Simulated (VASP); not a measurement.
# Rb2Pd (Fm-3m) in VASP: a series of runs

Runs on Rb2Pd. Level: PBEsol. Tasks: single point, relaxation of cell and atoms.

All numbers are computed with VASP 6.6.1; they aren't measurements. Logs are shortened: lines on timing, memory, paths and dates and some standing lists are left out, and cuts for length are marked.

## Step 1: The cell of the first run

It takes space group Fm-3m (No. 225, cubic). Conventional cell: a = 7.972 Å, b = 7.972 Å, c = 7.972 Å, α = 90.00°, β = 90.00°, γ = 90.00°. Rb (site symmetry -43m) has 4 Pd at 3.45 Å and 6 Rb at 3.99 Å within 4.5 Å. Within 4.5 Å of Pd (site symmetry m-3m) lie 8 Rb at 3.45 Å.

## Step 2: Single point, PBEsol

The input, INCAR:

```
SYSTEM = Rb2Pd
ALGO = Normal ; EDIFF = 1E-6
ENCUT = 520 ; GGA = PS
ISIF = 2 ; ISMEAR = 0
LASPH = .True. ; LCHARG = .True.
LELF = .True. ; LREAL = .False.
LVHAR = .True. ; LWAVE = .False.
NBANDS = 21 ; NELM = 80
PREC = Accurate ; SIGMA = 0.02
```

The input, KPOINTS:

```
k-points
0
Gamma
  6 6 6
  0 0 0
```

The input, POSCAR:

```
Rb2Pd
1.0
    0.0000000000      3.9857799254      3.9857799254
    3.9857799254      0.0000000000      3.9857799254
    3.9857799254      3.9857799254      0.0000000000
Rb Pd
2 1
Direct
    0.2500000000      0.2500000000      0.2500000000
    0.7500000000      0.7500000000      0.7500000000
    0.0000000000      0.0000000000      0.0000000000
```

Potentials or basis: VASP PAW PBE potentials, release 64 (Rb_sv, Pd).

On the command line:

```console
cat potpaw_PBE.64/Rb_sv/POTCAR potpaw_PBE.64/Pd/POTCAR > POTCAR
mpirun -np 1 vasp_std > vasp.out
```

OUTCAR:

```text
SYSTEM = Rb2Pd
   EDIFF = 1E-6
   ENCUT = 520
   GGA = PS
   ISIF = 2
   ISMEAR = 0
   LASPH = .True.
   LREAL = .False.
   NELM = 80
   PREC = Accurate

 ion  position               nearest neighbor table
   1  0.250  0.250  0.250-   3 3.45   3 3.45   3 3.45   3 3.45   2 3.99   2 3.99   2 3.99   2 3.99
                             2 3.99   2 3.99
   2  0.750  0.750  0.750-   3 3.45   3 3.45   3 3.45   3 3.45   1 3.99   1 3.99   1 3.99   1 3.99
                             1 3.99   1 3.99
   3  0.000  0.000  0.000-   2 3.45   2 3.45   2 3.45   1 3.45   2 3.45   1 3.45   1 3.45   1 3.45

  LATTYP: Found a face centered cubic cell.
 ALAT       =     7.9715598508

  Lattice vectors:

 A1 = (   0.0000000000,   3.9857799254,   3.9857799254)
 A2 = (   3.9857799254,   0.0000000000,   3.9857799254)
 A3 = (   3.9857799254,   3.9857799254,   0.0000000000)

Analysis of symmetry for initial positions (statically):
=====================================================================
 Subroutine PRICEL returns:
 Original cell was already a primitive cell.

 Routine SETGRP: Setting up the symmetry group for a
 face centered cubic supercell.

 Subroutine GETGRP returns: Found 48 space group operations
 (whereof 48 operations were pure point group operations)
 out of a pool of 48 trial point group operations.

The static configuration has the point symmetry O_h .

Analysis of symmetry for dynamics (positions and initial velocities):
=====================================================================
 Subroutine PRICEL returns:
 Original cell was already a primitive cell.

 Routine SETGRP: Setting up the symmetry group for a
 face centered cubic supercell.

 Subroutine GETGRP returns: Found 48 space group operations
 (whereof 48 operations were pure point group operations)
 out of a pool of 48 trial point group operations.

The dynamic configuration has the point symmetry O_h .

 Subroutine INISYM returns: Found 48 space group operations
 (whereof 48 operations are pure point group operations),
 and found     1 'primitive' translations

----------------------------------------------------------------------------------------

                                     Primitive cell

  volume of cell :     126.6397

  direct lattice vectors                    reciprocal lattice vectors
     0.000000000  3.985779925  3.985779925    -0.125445963  0.125445963  0.125445963
     3.985779925  0.000000000  3.985779925     0.125445963 -0.125445963  0.125445963
     3.985779925  3.985779925  0.000000000     0.125445963  0.125445963 -0.125445963

  length of vectors
     5.636744027  5.636744027  5.636744027     0.217278781  0.217278781  0.217278781

  position of ions in fractional coordinates (direct lattice)
     0.250000000  0.250000000  0.250000000
     0.750000000  0.750000000  0.750000000
     0.000000000  0.000000000  0.000000000

  ion indices of the primitive-cell ions
   primitive index   ion index
                 1           1
                 2           2
                 3           3

----------------------------------------------------------------------------------------

 KPOINTS: k-points

Automatic generation of k-mesh.
 Grid dimensions read from file:
 generate k-points for:    6    6    6

 Generating k-lattice:

  Cartesian coordinates                     Fractional coordinates (reciprocal lattice)
    -0.020907660  0.020907660  0.020907660     0.166666667  0.000000000  0.000000000
     0.020907660 -0.020907660  0.020907660     0.000000000  0.166666667  0.000000000
     0.020907660  0.020907660 -0.020907660     0.000000000  0.000000000  0.166666667

  Length of vectors
     0.036213130  0.036213130  0.036213130

  Shift w.r.t. Gamma in fractional coordinates (k-lattice)
     0.000000000  0.000000000  0.000000000

 Subroutine IBZKPT returns following result:
 ===========================================

 Found     16 irreducible k-points:

 Following reciprocal coordinates:
            Coordinates               Weight
  0.000000  0.000000  0.000000      1.000000
  0.166667  0.000000  0.000000      8.000000
  0.333333  0.000000  0.000000      8.000000
  0.500000  0.000000  0.000000      4.000000
  0.166667  0.166667  0.000000      6.000000
  0.333333  0.166667  0.000000     24.000000
[... 8 lines left out ...]
 -0.333333  0.333333  0.166667     24.000000
 -0.333333  0.500000  0.166667     12.000000
   k-points           NKPTS =     16   k-points in BZ     NKDIM =     16   number of bands    NBANDS=     21
   number of dos      NEDOS =    301   number of ions     NIONS =      3
   total plane-waves  NPLWV =  74088
   dimension x,y,z NGX =    42 NGY =   42 NGZ =   42
   dimension x,y,z NGXF=    84 NGYF=   84 NGZF=   84
   ions per type =               2   1
   NGX,Y,Z   is equivalent  to a cutoff of  12.39, 12.39, 12.39 a.u.
   NGXF,Y,Z  is equivalent  to a cutoff of  24.77, 24.77, 24.77 a.u.
 SYSTEM =  Rb2Pd
   PREC   = accura    normal or accurate (medium, high low for compatibility)
   ISTART =      0    job   : 0-new  1-cont  2-samecut
   ICHARG =      2    charge: 1-file 2-atom 10-const
   ISPIN  =      1    spin polarized calculation?
   LNONCOLLINEAR =      F non collinear calculations
   LSORBIT =      F    spin-orbit coupling
   LASPH  =      T    aspherical Exc in radial PAW
   ENCUT  =  520.0 eV  38.22 Ry    6.18 a.u.  10.48 10.48 10.48*2*pi/ulx,y,z
   NELM   =     80;   NELMIN=  2; NELMDL= -5     # of ELM steps
   EDIFF  = 0.1E-05   stopping-criterion for ELM
   LREAL  =      F    real-space projection
   EDIFFG = 0.1E-04   stopping-criterion for IOM
   NSW    =      0    number of steps for IOM
   IBRION =     -1    ionic relax: 0-MD 1-quasi-New 2-CG
   NFREE  =      0    steps in history (QN), initial steepest desc. (CG)
   ISIF   =      2    stress and relaxation
   ISYM   =      2    0-nonsym 1-usesym 2-fastsym
   POTIM  = 0.5000    time-step for ionic-motion
   TEBEG  =    0.0;   TEEND  =   0.0 temperature during run
   PSTRESS=    0.0 pullay stress
   NELECT =      28.0000    total number of electrons
   NUPDOWN=      -1.0000    fix difference up-down
   EMIN   =  10.00;   EMAX   =-10.00  energy-range for DOS
   EFERMI =   0.00;   METHOD = LEGACY
   ISMEAR =     0;   SIGMA  =   0.02  broadening in eV -4-tet -1-fermi 0-gaus
   EFERMI_NEDOS =   21; number of points for ismear=-14 and -15
   IALGO  =     38    algorithm
   IMIX   =      4    mixing-type and parameters
     AMIX     =   0.40;   BMIX     =  1.00
     AMIX_MAG =   1.60;   BMIX_MAG =  1.00
  volume/ion in A,a.u.               =      42.21       284.87
  Fermi-wavevector in a.u.,A,eV,Ry     =   0.989929  1.870695 13.333166  0.979960
  Thomas-Fermi vector in A             =   2.121563
   LORBIT       =      0    0 simple, 1 ext, 2 COOP (PROOUT), +10 PAW based schemes
   GGA     = PS    functional components
   LHFCALC =     F    Hartree Fock is set to
   AEXX    =    0.0000 exact exchange contribution
   IVDW    =     0    specifies the selected vdW correction
   LEPSILON=     F    determine dielectric tensor
   LRPA    =     F    only Hartree local field effects (RPA)
 non-spin polarized calculation
 Gauss-broadening in eV      SIGMA  =   0.02
  energy-cutoff  :      520.00
  volume of cell :      126.64
 maximum number of plane-waves:      3479
 NGX is ok and might be reduce to    42
   NGX = 21   NGY = 21   NGZ = 21

 number of electron      28.0000001 magnetization

 Free energy of the ion-electron system (eV)
  ---------------------------------------------------
  ext. energy  EPLUGINS =         0.00000000
  ---------------------------------------------------
  free energy    TOTEN  =        -7.36913993 eV

  energy without entropy =       -7.36913993  energy(sigma->0) =       -7.36913993

 E-fermi :   0.9595     XC(G=0):  -7.5359

 val. band max:        0.8703733542   @ k =  -0.3333   0.5000   0.1667
 cond. band min:       1.7527082814   @ k =   0.5000   0.0000   0.0000
 fundamental gap:      0.8823349272
 Fermi energy:         0.9595176270

 k-point     1 :       0.0000    0.0000    0.0000
  band No.  band energies     occupation
      1     -26.3859      2.00000
      2     -26.2996      2.00000
      3     -10.6568      2.00000
      4     -10.6568      2.00000
      5     -10.6568      2.00000
      6     -10.3192      2.00000
[... 13 lines left out ...]
     20       5.6330      0.00000
     21       9.0242      0.00000

 k-point     2 :       0.1667    0.0000    0.0000
  band No.  band energies     occupation
      1     -26.3799      2.00000
      2     -26.3053      2.00000
      3     -10.6409      2.00000
      4     -10.6366      2.00000
      5     -10.6366      2.00000
      6     -10.3569      2.00000
[... 13 lines left out ...]
     20       6.4427      0.00000
     21       7.7467      0.00000

 k-point     3 :       0.3333    0.0000    0.0000
  band No.  band energies     occupation
      1     -26.3638      2.00000
      2     -26.3207      2.00000
      3     -10.5976      2.00000
      4     -10.5799      2.00000
      5     -10.5799      2.00000
      6     -10.4426      2.00000
[... 13 lines left out ...]
     20       6.2550      0.00000
     21       6.7423      0.00000

 k-point     4 :       0.5000    0.0000    0.0000
  band No.  band energies     occupation
      1     -26.3422      2.00000
      2     -26.3419      2.00000
      3     -10.5395      2.00000
      4     -10.5212      2.00000
      5     -10.5007      2.00000
      6     -10.5007      2.00000
[... 13 lines left out ...]
     20       5.7456      0.00000
     21       6.3248      0.00000

 k-point     5 :       0.1667    0.1667    0.0000
  band No.  band energies     occupation
      1     -26.3784      2.00000
      2     -26.3066      2.00000
      3     -10.6719      2.00000
      4     -10.6719      2.00000
      5     -10.5553      2.00000
      6     -10.4493      2.00000
[... 13 lines left out ...]
     20       6.7496      0.00000
     21       7.4071      0.00000

 k-point     6 :       0.3333    0.1667    0.0000
  band No.  band energies     occupation
      1     -26.3670      2.00000
      2     -26.3174      2.00000
      3     -10.6674      2.00000
      4     -10.6622      2.00000
      5     -10.5654      2.00000
      6     -10.4581      2.00000
[... 13 lines left out ...]
     20       6.5559      0.00000
     21       7.0131      0.00000

 k-point     7 :       0.5000    0.1667    0.0000
  band No.  band energies     occupation
      1     -26.3491      2.00000
      2     -26.3348      2.00000
      3     -10.6571      2.00000
      4     -10.6261      2.00000
      5     -10.6078      2.00000
      6     -10.4006      2.00000
[... 13 lines left out ...]
     20       6.4433      0.00000
     21       6.5339      0.00000
[... 99 lines left out ...]
      1     -26.3418      2.00000
      2     -26.3418      2.00000
      3     -10.7663      2.00000
      4     -10.6440      2.00000
      5     -10.6216      2.00000
      6     -10.3857      2.00000
[... 13 lines left out ...]
     20       5.9739      0.00000
     21       6.2195      0.00000

 k-point    13 :       0.5000    0.5000    0.0000
  band No.  band energies     occupation
      1     -26.3558      2.00000
      2     -26.3275      2.00000
      3     -10.8097      2.00000
      4     -10.7167      2.00000
      5     -10.7167      2.00000
      6     -10.2792      2.00000
[... 13 lines left out ...]
     20       5.3595      0.00000
     21       6.8024      0.00000

 k-point    14 :       0.5000    0.3333    0.1667
  band No.  band energies     occupation
      1     -26.3562      2.00000
      2     -26.3276      2.00000
      3     -10.7240      2.00000
      4     -10.6738      2.00000
      5     -10.5983      2.00000
      6     -10.4074      2.00000
[... 13 lines left out ...]
     20       6.2410      0.00000
     21       6.5088      0.00000

 k-point    15 :      -0.3333    0.3333    0.1667
  band No.  band energies     occupation
      1     -26.3418      2.00000
      2     -26.3418      2.00000
      3     -10.7372      2.00000
      4     -10.7225      2.00000
      5     -10.5068      2.00000
      6     -10.5047      2.00000
[... 13 lines left out ...]
     20       6.0704      0.00000
     21       6.2869      0.00000

 k-point    16 :      -0.3333    0.5000    0.1667
  band No.  band energies     occupation
      1     -26.3488      2.00000
      2     -26.3346      2.00000
      3     -10.7879      2.00000
      4     -10.7392      2.00000
      5     -10.6124      2.00000
      6     -10.3940      2.00000
[... 13 lines left out ...]
     20       5.8977      0.00000
     21       6.4354      0.00000

------------------------ aborting loop because EDIFF is reached ----------------------------------------

  FORCE on cell =-STRESS in cart. coord.  units (eV):
  Direction    XX          YY          ZZ          XY          YZ          ZX
  --------------------------------------------------------------------------------------
  -------------------------------------------------------------------------------------
  Total        0.0042734      0.0042734      0.0042734      0.0000000      0.0000000      0.0000000
  in kB        0.0540652      0.0540652      0.0540652      0.0000000      0.0000000      0.0000000
  external PRESSURE =       0.0540652 kB  Pullay stress =       0.0000000 kB

 VOLUME and BASIS-vectors are now :
 -----------------------------------------------------------------------------
  energy-cutoff  :      520.00
  volume of cell :      126.64
      direct lattice vectors                 reciprocal lattice vectors
     0.000000000  3.985779925  3.985779925    -0.125445963  0.125445963  0.125445963
     3.985779925  0.000000000  3.985779925     0.125445963 -0.125445963  0.125445963
     3.985779925  3.985779925  0.000000000     0.125445963  0.125445963 -0.125445963

 POSITION                                       TOTAL-FORCE (eV/Angst)
 -----------------------------------------------------------------------------------
      1.99289      1.99289      1.99289         0.000000      0.000000     -0.000000
      5.97867      5.97867      5.97867        -0.000000     -0.000000      0.000000
      0.00000      0.00000      0.00000         0.000000      0.000000      0.000000
 -----------------------------------------------------------------------------------
    total drift:                               -0.000000     -0.000000     -0.000000

  FREE ENERGIE OF THE ION-ELECTRON SYSTEM (eV)
  ---------------------------------------------------
  free  energy   TOTEN  =        -7.3691399326 eV

  energy  without entropy=       -7.3691399326  energy(sigma->0) =       -7.36913993
```

Run time: 46 s. Hardware: 1 thread of Intel Xeon Platinum 8259CL at 2.50GHz (Skylake/Cascade Lake), shared host; peak memory 0.26 GiB.

Results:

- Free energy: -7.3691 eV
- Pressure: 0.0 GPa
- Band gap on the k mesh: 0.88 eV

Levels at points of the mesh, in eV from the valence-band top:
```tsv
k point	band 12	band 13	band 14	band 15	band 16	band 17
(0.00, 0.00, 0.00)	-0.64	-0.64	-0.64	2.43	2.43	2.43
(0.50, 0.00, 0.00)	-0.68	-0.68	-0.39	0.88	3.32	3.32
(0.50, 0.50, 0.00)	-0.69	-0.66	0.00	0.89	2.51	3.74
```

Caveat: the PAW data sets were made with another functional, which shifts forces and pressure a little. A k mesh can miss the band edges.

## Step 3: Single point, PBEsol

The input, INCAR:

```
SYSTEM = Rb2Pd
  ALGO = Normal
  EDIFF = 1E-6
  ENCUT = 520
  GGA = PS
  ISIF = 2
  ISMEAR = 0
  LASPH = .True.
  LCHARG = .False.
  LREAL = .False.
  LWAVE = .False.
  NBANDS = 21
  NELM = 60
  PREC = Accurate
  SIGMA = 0.05
```

KPOINTS is that of step 2.

POSCAR is that of step 2.

Potentials or basis: VASP PAW PBE potentials, release 64 (Rb_sv, Pd).

On the command line:

```console
cat potpaw_PBE.64/Rb_sv/POTCAR potpaw_PBE.64/Pd/POTCAR > POTCAR
mpirun -np 1 vasp_std > vasp.out
```

OUTCAR:

```text
SYSTEM = Rb2Pd
   EDIFF = 1E-6
   ENCUT = 520
   GGA = PS
   ISIF = 2
   ISMEAR = 0
   LASPH = .True.
   LREAL = .False.
   NELM = 60
   PREC = Accurate

 ion  position               nearest neighbor table
   1  0.250  0.250  0.250-   3 3.45   3 3.45   3 3.45   3 3.45   2 3.99   2 3.99   2 3.99   2 3.99
                             2 3.99   2 3.99
   2  0.750  0.750  0.750-   3 3.45   3 3.45   3 3.45   3 3.45   1 3.99   1 3.99   1 3.99   1 3.99
                             1 3.99   1 3.99
   3  0.000  0.000  0.000-   2 3.45   2 3.45   2 3.45   1 3.45   2 3.45   1 3.45   1 3.45   1 3.45

  LATTYP: Found a face centered cubic cell.
 ALAT       =     7.9715598508

  Lattice vectors:

 A1 = (   0.0000000000,   3.9857799254,   3.9857799254)
 A2 = (   3.9857799254,   0.0000000000,   3.9857799254)
 A3 = (   3.9857799254,   3.9857799254,   0.0000000000)

Analysis of symmetry for initial positions (statically):
=====================================================================
 Subroutine PRICEL returns:
 Original cell was already a primitive cell.

 Routine SETGRP: Setting up the symmetry group for a
 face centered cubic supercell.
[... 157 lines left out ...]
  free energy    TOTEN  =        -7.36913993 eV

  energy without entropy =       -7.36913993  energy(sigma->0) =       -7.36913993

 E-fermi :   1.1948     XC(G=0):  -7.5359

 val. band max:        0.8703733542   @ k =  -0.3333   0.5000   0.1667
 cond. band min:       1.7527082814   @ k =   0.5000   0.0000   0.0000
 fundamental gap:      0.8823349272
 Fermi energy:         1.1948473427

 k-point     1 :       0.0000    0.0000    0.0000
  band No.  band energies     occupation
      1     -26.3859      2.00000
      2     -26.2996      2.00000
      3     -10.6568      2.00000
      4     -10.6568      2.00000
      5     -10.6568      2.00000
      6     -10.3192      2.00000
[... 373 lines left out ...]
     20       5.8977      0.00000
     21       6.4354      0.00000

------------------------ aborting loop because EDIFF is reached ----------------------------------------

  FORCE on cell =-STRESS in cart. coord.  units (eV):
  Direction    XX          YY          ZZ          XY          YZ          ZX
  --------------------------------------------------------------------------------------
  -------------------------------------------------------------------------------------
  Total        0.0042734      0.0042734      0.0042734      0.0000000     -0.0000000      0.0000000
  in kB        0.0540648      0.0540648      0.0540648      0.0000000     -0.0000000      0.0000000
  external PRESSURE =       0.0540648 kB  Pullay stress =       0.0000000 kB

 VOLUME and BASIS-vectors are now :
 -----------------------------------------------------------------------------
  energy-cutoff  :      520.00
  volume of cell :      126.64
      direct lattice vectors                 reciprocal lattice vectors
     0.000000000  3.985779925  3.985779925    -0.125445963  0.125445963  0.125445963
     3.985779925  0.000000000  3.985779925     0.125445963 -0.125445963  0.125445963
     3.985779925  3.985779925  0.000000000     0.125445963  0.125445963 -0.125445963

 POSITION                                       TOTAL-FORCE (eV/Angst)
 -----------------------------------------------------------------------------------
      1.99289      1.99289      1.99289        -0.000000      0.000000      0.000000
      5.97867      5.97867      5.97867        -0.000000     -0.000000      0.000000
      0.00000      0.00000      0.00000         0.000000      0.000000     -0.000000
 -----------------------------------------------------------------------------------
    total drift:                               -0.000000     -0.000000     -0.000000

  FREE ENERGIE OF THE ION-ELECTRON SYSTEM (eV)
  ---------------------------------------------------
  free  energy   TOTEN  =        -7.3691399327 eV

  energy  without entropy=       -7.3691399327  energy(sigma->0) =       -7.36913993
```

Wall time 44 s (1 thread of Intel Xeon Platinum 8259CL at 2.50GHz (Skylake/Cascade Lake), shared host); peak memory 0.26 GiB.

Results:

```
Free energy            : -7.3691 eV
Pressure               : 0.0 GPa
Band gap on the k mesh : 0.88 eV
```

Levels at points of the mesh, in eV from the valence-band top:
| k point | band 11 | band 12 | band 13 | band 14 | band 15 | band 16 | band 17 | band 18 |
| --- | --- | --- | --- | --- | --- | --- | --- | --- |
| (0.00, 0.00, 0.00) | -0.80 | -0.64 | -0.64 | -0.64 | 2.43 | 2.43 | 2.43 | 4.28 |
| (0.50, 0.00, 0.00) | -0.74 | -0.68 | -0.68 | -0.39 | 0.88 | 3.32 | 3.32 | 4.74 |
| (0.50, 0.50, 0.00) | -0.69 | -0.69 | -0.66 | 0.00 | 0.89 | 2.51 | 3.74 | 3.74 |

Caveat: the PAW data sets were made with another functional, which shifts forces and pressure a little.

(Part 1 of 2 ends here.)
